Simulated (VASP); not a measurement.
# Nb3Tl (Pm-3n) in VASP: reference runs

Aim: a first look at Nb3Tl with PBE, on the cell as given and on a disturbed one.

Everything below comes from runs of VASP 6.6.1. Logs are shortened: lines on timing, memory, paths and dates and some standing lists are left out, and cuts for length are marked.

### 1 The crystal as given

It takes space group Pm-3n (No. 223, cubic). Conventional cell: a = 5.297 Å, b = 5.297 Å, c = 5.297 Å, α = 90.00°, β = 90.00°, γ = 90.00°. Around Tl (site symmetry m-3) lie 12 Nb at 2.96 Å. Nb (site symmetry -4m2) is surrounded by 2 Nb at 2.65 Å and 4 Tl at 2.96 Å.

### 2 Single point, PBE

INCAR

```
SYSTEM = Nb3Tl
ALGO = Normal
EDIFF = 1E-7
ENCUT = 520
GGA = PE
ISIF = 2
ISMEAR = -1
LASPH = .True.
LCHARG = .False.
LREAL = .False.
LWAVE = .False.
NBANDS = 62
NELM = 60
PREC = Accurate
SIGMA = 0.05
```

KPOINTS

```
k-points
0
Gamma
  5 5 5
  0 0 0
```

POSCAR

```
Nb3Tl
1.0
    5.2970000000      0.0000000000      0.0000000000
    0.0000000000      5.2970000000      0.0000000000
    0.0000000000      0.0000000000      5.2970000000
Tl Nb
2 6
Direct
    0.5000000000      0.5000000000      0.5000000000
    0.0000000000      0.0000000000      0.0000000000
    0.0000000000      0.5000000000      0.2500000000
    0.0000000000      0.5000000000      0.7500000000
    0.5000000000      0.2500000000      0.0000000000
    0.7500000000      0.0000000000      0.5000000000
    0.5000000000      0.7500000000      0.0000000000
    0.2500000000      0.0000000000      0.5000000000
```

Potentials or basis: VASP PAW PBE potentials, release 64 (Tl_d, Nb_sv).

Started as:

```sh
cat potpaw_PBE.64/Tl_d/POTCAR potpaw_PBE.64/Nb_sv/POTCAR > POTCAR
mpirun -np 1 vasp_std > vasp.out
```

OUTCAR:

```text
SYSTEM = Nb3Tl
   EDIFF = 1E-7
   ENCUT = 520
   GGA = PE
   ISIF = 2
   ISMEAR = -1
   LASPH = .True.
   LREAL = .False.
   NELM = 60
   PREC = Accurate

 ion  position               nearest neighbor table
   1  0.500  0.500  0.500-   3 2.96   4 2.96   5 2.96   6 2.96   7 2.96   8 2.96   5 2.96   7 2.96
                             6 2.96   8 2.96   3 2.96   4 2.96
   2  0.000  0.000  0.000-   3 2.96   4 2.96   5 2.96   6 2.96   7 2.96   8 2.96   6 2.96   8 2.96
                             3 2.96   4 2.96   5 2.96   7 2.96
   3  0.000  0.500  0.250-   4 2.65   4 2.65   1 2.96   2 2.96   2 2.96   1 2.96
   4  0.000  0.500  0.750-   3 2.65   3 2.65   1 2.96   2 2.96   2 2.96   1 2.96
   5  0.500  0.250  0.000-   7 2.65   7 2.65   1 2.96   1 2.96   2 2.96   2 2.96
   6  0.750  0.000  0.500-   8 2.65   8 2.65   1 2.96   2 2.96   1 2.96   2 2.96
   7  0.500  0.750  0.000-   5 2.65   5 2.65   1 2.96   1 2.96   2 2.96   2 2.96
   8  0.250  0.000  0.500-   6 2.65   6 2.65   1 2.96   2 2.96   1 2.96   2 2.96

  LATTYP: Found a simple cubic cell.
 ALAT       =     5.2970000000

  Lattice vectors:

 A1 = (   5.2970000000,   0.0000000000,   0.0000000000)
 A2 = (   0.0000000000,   5.2970000000,   0.0000000000)
 A3 = (   0.0000000000,   0.0000000000,   5.2970000000)

Analysis of symmetry for initial positions (statically):
=====================================================================
 Subroutine PRICEL returns:
 Original cell was already a primitive cell.

 Routine SETGRP: Setting up the symmetry group for a
 simple cubic supercell.

 Subroutine GETGRP returns: Found 48 space group operations
 (whereof 24 operations were pure point group operations)
 out of a pool of 48 trial point group operations.

The static configuration has the point symmetry T_h .
 The point group associated with its full space group is O_h .

Analysis of symmetry for dynamics (positions and initial velocities):
=====================================================================
 Subroutine PRICEL returns:
 Original cell was already a primitive cell.

 Routine SETGRP: Setting up the symmetry group for a
 simple cubic supercell.

 Subroutine GETGRP returns: Found 48 space group operations
 (whereof 24 operations were pure point group operations)
 out of a pool of 48 trial point group operations.

The dynamic configuration has the point symmetry T_h .
 The point group associated with its full space group is O_h .

 Subroutine INISYM returns: Found 48 space group operations
 (whereof 24 operations are pure point group operations),
 and found     1 'primitive' translations

----------------------------------------------------------------------------------------

                                     Primitive cell

  volume of cell :     148.6243

  direct lattice vectors                    reciprocal lattice vectors
     5.297000000  0.000000000  0.000000000     0.188786105  0.000000000  0.000000000
     0.000000000  5.297000000  0.000000000     0.000000000  0.188786105  0.000000000
     0.000000000  0.000000000  5.297000000     0.000000000  0.000000000  0.188786105

  length of vectors
     5.297000000  5.297000000  5.297000000     0.188786105  0.188786105  0.188786105

  position of ions in fractional coordinates (direct lattice)
     0.500000000  0.500000000  0.500000000
     0.000000000  0.000000000  0.000000000
     0.000000000  0.500000000  0.250000000
     0.000000000  0.500000000  0.750000000
     0.500000000  0.250000000  0.000000000
     0.750000000  0.000000000  0.500000000
     0.500000000  0.750000000  0.000000000
     0.250000000  0.000000000  0.500000000

  ion indices of the primitive-cell ions
   primitive index   ion index
                 1           1
                 2           2
                 3           3
                 4           4
                 5           5
                 6           6
                 7           7
                 8           8

----------------------------------------------------------------------------------------

 KPOINTS: k-points

Automatic generation of k-mesh.
 Grid dimensions read from file:
 generate k-points for:    5    5    5

 Generating k-lattice:

  Cartesian coordinates                     Fractional coordinates (reciprocal lattice)
     0.037757221  0.000000000  0.000000000     0.200000000  0.000000000  0.000000000
     0.000000000  0.037757221  0.000000000     0.000000000  0.200000000  0.000000000
     0.000000000  0.000000000  0.037757221     0.000000000  0.000000000  0.200000000

  Length of vectors
     0.037757221  0.037757221  0.037757221

  Shift w.r.t. Gamma in fractional coordinates (k-lattice)
     0.000000000  0.000000000  0.000000000

 Subroutine IBZKPT returns following result:
 ===========================================

 Found     10 irreducible k-points:

 Following reciprocal coordinates:
            Coordinates               Weight
  0.000000  0.000000  0.000000      1.000000
  0.200000  0.000000  0.000000      6.000000
  0.400000  0.000000  0.000000      6.000000
  0.200000  0.200000  0.000000     12.000000
  0.400000  0.200000  0.000000     24.000000
  0.400000  0.400000  0.000000     12.000000
  0.200000  0.200000  0.200000      8.000000
  0.400000  0.200000  0.200000     24.000000
  0.400000  0.400000  0.200000     24.000000
  0.400000  0.400000  0.400000      8.000000
   k-points           NKPTS =     10   k-points in BZ     NKDIM =     10   number of bands    NBANDS=     62
   number of dos      NEDOS =    301   number of ions     NIONS =      8
   total plane-waves  NPLWV =  64000
   dimension x,y,z NGX =    40 NGY =   40 NGZ =   40
   dimension x,y,z NGXF=    80 NGYF=   80 NGZF=   80
   ions per type =               2   6
   NGX,Y,Z   is equivalent  to a cutoff of  12.55, 12.55, 12.55 a.u.
   NGXF,Y,Z  is equivalent  to a cutoff of  25.11, 25.11, 25.11 a.u.
 SYSTEM =  Nb3Tl
   PREC   = accura    normal or accurate (medium, high low for compatibility)
   ISTART =      0    job   : 0-new  1-cont  2-samecut
   ICHARG =      2    charge: 1-file 2-atom 10-const
   ISPIN  =      1    spin polarized calculation?
   LNONCOLLINEAR =      F non collinear calculations
   LSORBIT =      F    spin-orbit coupling
   LASPH  =      T    aspherical Exc in radial PAW
   ENCUT  =  520.0 eV  38.22 Ry    6.18 a.u.   9.85  9.85  9.85*2*pi/ulx,y,z
   NELM   =     60;   NELMIN=  2; NELMDL= -5     # of ELM steps
   EDIFF  = 0.1E-06   stopping-criterion for ELM
   LREAL  =      F    real-space projection
   EDIFFG = 0.1E-05   stopping-criterion for IOM
   NSW    =      0    number of steps for IOM
   IBRION =     -1    ionic relax: 0-MD 1-quasi-New 2-CG
   NFREE  =      0    steps in history (QN), initial steepest desc. (CG)
   ISIF   =      2    stress and relaxation
   ISYM   =      2    0-nonsym 1-usesym 2-fastsym
   POTIM  = 0.5000    time-step for ionic-motion
   TEBEG  =    0.0;   TEEND  =   0.0 temperature during run
   PSTRESS=    0.0 pullay stress
   NELECT =     104.0000    total number of electrons
   NUPDOWN=      -1.0000    fix difference up-down
   EMIN   =  10.00;   EMAX   =-10.00  energy-range for DOS
   EFERMI =   0.00;   METHOD = LEGACY
   ISMEAR =    -1;   SIGMA  =   0.05  broadening in eV -4-tet -1-fermi 0-gaus
   EFERMI_NEDOS =   21; number of points for ismear=-14 and -15
   IALGO  =     38    algorithm
   IMIX   =      4    mixing-type and parameters
     AMIX     =   0.40;   BMIX     =  1.00
     AMIX_MAG =   1.60;   BMIX_MAG =  1.00
  volume/ion in A,a.u.               =      18.58       125.37
  Fermi-wavevector in a.u.,A,eV,Ry     =   1.453414  2.746554 28.741109  2.112412
  Thomas-Fermi vector in A             =   2.570683
   LORBIT       =      0    0 simple, 1 ext, 2 COOP (PROOUT), +10 PAW based schemes
   GGA     = PE    functional components
   LHFCALC =     F    Hartree Fock is set to
   AEXX    =    0.0000 exact exchange contribution
   IVDW    =     0    specifies the selected vdW correction
   LEPSILON=     F    determine dielectric tensor
   LRPA    =     F    only Hartree local field effects (RPA)
 non-spin polarized calculation
  energy-cutoff  :      520.00
  volume of cell :      148.62
 maximum number of plane-waves:      4016
 NGX is ok and might be reduce to    40
   NGX = 19   NGY = 19   NGZ = 19

 number of electron     104.0000022 magnetization

 Free energy of the ion-electron system (eV)
  ---------------------------------------------------
  ext. energy  EPLUGINS =         0.00000000
  ---------------------------------------------------
  free energy    TOTEN  =       -64.07720294 eV

  energy without entropy =      -63.99275150  energy(sigma->0) =      -64.03497722

 E-fermi :  11.1541     XC(G=0): -12.3918

 val. band max:       11.1378793084   @ k =   0.4000   0.0000   0.0000
 cond. band min:      11.1837473853   @ k =   0.2000   0.0000   0.0000
 fundamental gap:      0.0458680769
 Fermi energy:        11.1541361489

 k-point     1 :       0.0000    0.0000    0.0000
  band No.  band energies     occupation
      1     -43.5445      2.00000
      2     -43.4742      2.00000
      3     -43.4742      2.00000
      4     -43.2587      2.00000
      5     -43.2587      2.00000
      6     -43.2587      2.00000
[... 54 lines left out ...]
     61      14.9675      0.00000
     62      14.9753      0.00000

 k-point     2 :       0.2000    0.0000    0.0000
  band No.  band energies     occupation
      1     -43.5336      2.00000
      2     -43.4792      2.00000
      3     -43.4583      2.00000
      4     -43.2815      2.00000
      5     -43.2587      2.00000
      6     -43.2587      2.00000
[... 54 lines left out ...]
     61      14.6495      0.00000
     62      14.7152      0.00000

 k-point     3 :       0.4000    0.0000    0.0000
  band No.  band energies     occupation
      1     -43.5124      2.00000
      2     -43.4929      2.00000
      3     -43.4090      2.00000
      4     -43.3402      2.00000
      5     -43.2587      2.00000
      6     -43.2587      2.00000
[... 444 lines left out ...]
     61      13.5926      0.00000
     62      13.8244      0.00000

 k-point    10 :       0.4000    0.4000    0.4000
  band No.  band energies     occupation
      1     -43.4261      2.00000
      2     -43.4123      2.00000
      3     -43.4123      2.00000
      4     -43.3448      2.00000
      5     -43.3448      2.00000
      6     -43.3377      2.00000
[... 54 lines left out ...]
     61      13.6036      0.00000
     62      13.8085      0.00000

------------------------ aborting loop because EDIFF is reached ----------------------------------------

  FORCE on cell =-STRESS in cart. coord.  units (eV):
  Direction    XX          YY          ZZ          XY          YZ          ZX
  --------------------------------------------------------------------------------------
  -------------------------------------------------------------------------------------
  Total        4.1069138      4.1069138      4.1069138      0.0000000      0.0000000      0.0000000
  in kB       44.2727246     44.2727246     44.2727246      0.0000000      0.0000000      0.0000000
  external PRESSURE =      44.2727246 kB  Pullay stress =       0.0000000 kB

 VOLUME and BASIS-vectors are now :
 -----------------------------------------------------------------------------
  energy-cutoff  :      520.00
  volume of cell :      148.62
      direct lattice vectors                 reciprocal lattice vectors
     5.297000000  0.000000000  0.000000000     0.188786105  0.000000000  0.000000000
     0.000000000  5.297000000  0.000000000     0.000000000  0.188786105  0.000000000
     0.000000000  0.000000000  5.297000000     0.000000000  0.000000000  0.188786105

 POSITION                                       TOTAL-FORCE (eV/Angst)
 -----------------------------------------------------------------------------------
      2.64850      2.64850      2.64850         0.000000      0.000000     -0.000000
      0.00000      0.00000      0.00000         0.000000      0.000000     -0.000000
      0.00000      2.64850      1.32425         0.000000     -0.000000     -0.000000
      0.00000      2.64850      3.97275        -0.000000      0.000000      0.000000
      2.64850      1.32425      0.00000         0.000000     -0.000000      0.000000
      3.97275      0.00000      2.64850        -0.000000     -0.000000     -0.000000
      2.64850      3.97275      0.00000        -0.000000      0.000000     -0.000000
      1.32425      0.00000      2.64850         0.000000     -0.000000      0.000000
 -----------------------------------------------------------------------------------
    total drift:                                0.000000     -0.000000      0.000000

  FREE ENERGIE OF THE ION-ELECTRON SYSTEM (eV)
  ---------------------------------------------------
  free  energy   TOTEN  =       -64.0772029374 eV

  energy  without entropy=      -63.9927514955  energy(sigma->0) =      -64.03497722
```

It took 1.8 min on 1 thread of Intel Xeon 6975P-C (Granite Rapids), shared host; peak memory 0.26 GiB.

What came out:

- Free energy: -64.0772 eV
- Pressure: 4.4 GPa
- Band gap on the k mesh: none (metal or under the smearing width)

The run has no spin-orbit coupling, so splittings on Tl are missing.

### 3 Single point, PBE (atoms moved at random, drawn with an rms of 0.05 Å)

INCAR

```
PREC     = Accurate       # precision mode
ENCUT    = 520            # plane-wave cutoff, eV
EDIFF    = 1E-7           # SCF threshold, eV
ISMEAR   = -1             # smearing method
SIGMA    = 0.05           # smearing width, eV
LREAL    = F              # projectors in reciprocal space
LASPH    = T              # aspherical terms in the spheres
NELM     = 80             # most SCF steps
ALGO     = Normal         # electronic algorithm
ISIF     = 2              # what is computed and relaxed
LWAVE    = F              # write WAVECAR
LCHARG   = F              # write CHGCAR
GGA      = PE             # functional
NBANDS   = 62             # bands
```

KPOINTS

```
Automatic mesh
0
Gamma
  5 5 5
```

POSCAR

```
Nb3Tl
1.0
    5.2970000000      0.0000000000      0.0000000000
    0.0000000000      5.2970000000      0.0000000000
    0.0000000000      0.0000000000      5.2970000000
Tl Nb
2 6
Direct
    0.4900720000      0.4948510000      0.4935640000
    0.0032590000     -0.0004130000      0.0027780000
   -0.0021410000      0.5024960000      0.2526750000
    0.0047770000      0.4985860000      0.7405560000
    0.4961570000      0.2354600000     -0.0035520000
    0.7598740000     -0.0034930000      0.5060660000
    0.4917990000      0.7481830000     -0.0038880000
    0.2494770000     -0.0036900000      0.5022080000
```

Potentials or basis: VASP PAW PBE potentials, release 64 (Tl_d, Nb_sv).

Started as:

```sh
cat potpaw_PBE.64/Tl_d/POTCAR potpaw_PBE.64/Nb_sv/POTCAR > POTCAR
mpirun -np 1 vasp_std > vasp.out
```

It took 11 min on 1 thread of Intel Xeon 6975P-C (Granite Rapids), shared host; peak memory 0.53 GiB.

It converged, with:

| Quantity | Value |
| --- | --- |
| Free energy | -63.9835 eV |
| Pressure | 4.8 GPa |
| Largest force | 0.728 eV/Å |
| Band gap on the k mesh | none (metal or under the smearing width) |

Forces on the atoms (eV/Å):
```
Tl   0.712  0.057  0.141
Tl  -0.472 -0.002  0.016
Nb  -0.223 -0.145 -0.339
Nb  -0.329 -0.091  0.509
Nb   0.331  0.624 -0.016
Nb  -0.591 -0.068 -0.139
Nb   0.364 -0.337 -0.055
Nb   0.208 -0.040 -0.117
```

Stress tensor (GPa, compression positive):
```
 6.28 -0.14 -0.11
-0.14  3.70 -0.22
-0.11 -0.22  4.56
```

Levels at points of the mesh, in eV from the Fermi level:
```tsv
k point	band 49	band 50	band 51	band 52	band 53	band 54	band 55	band 56
(0.00, 0.00, 0.00)	-1.47	-0.33	-0.30	-0.27	-0.18	0.04	2.21	2.26
```

The run has no spin-orbit coupling, so splittings on Tl are missing.
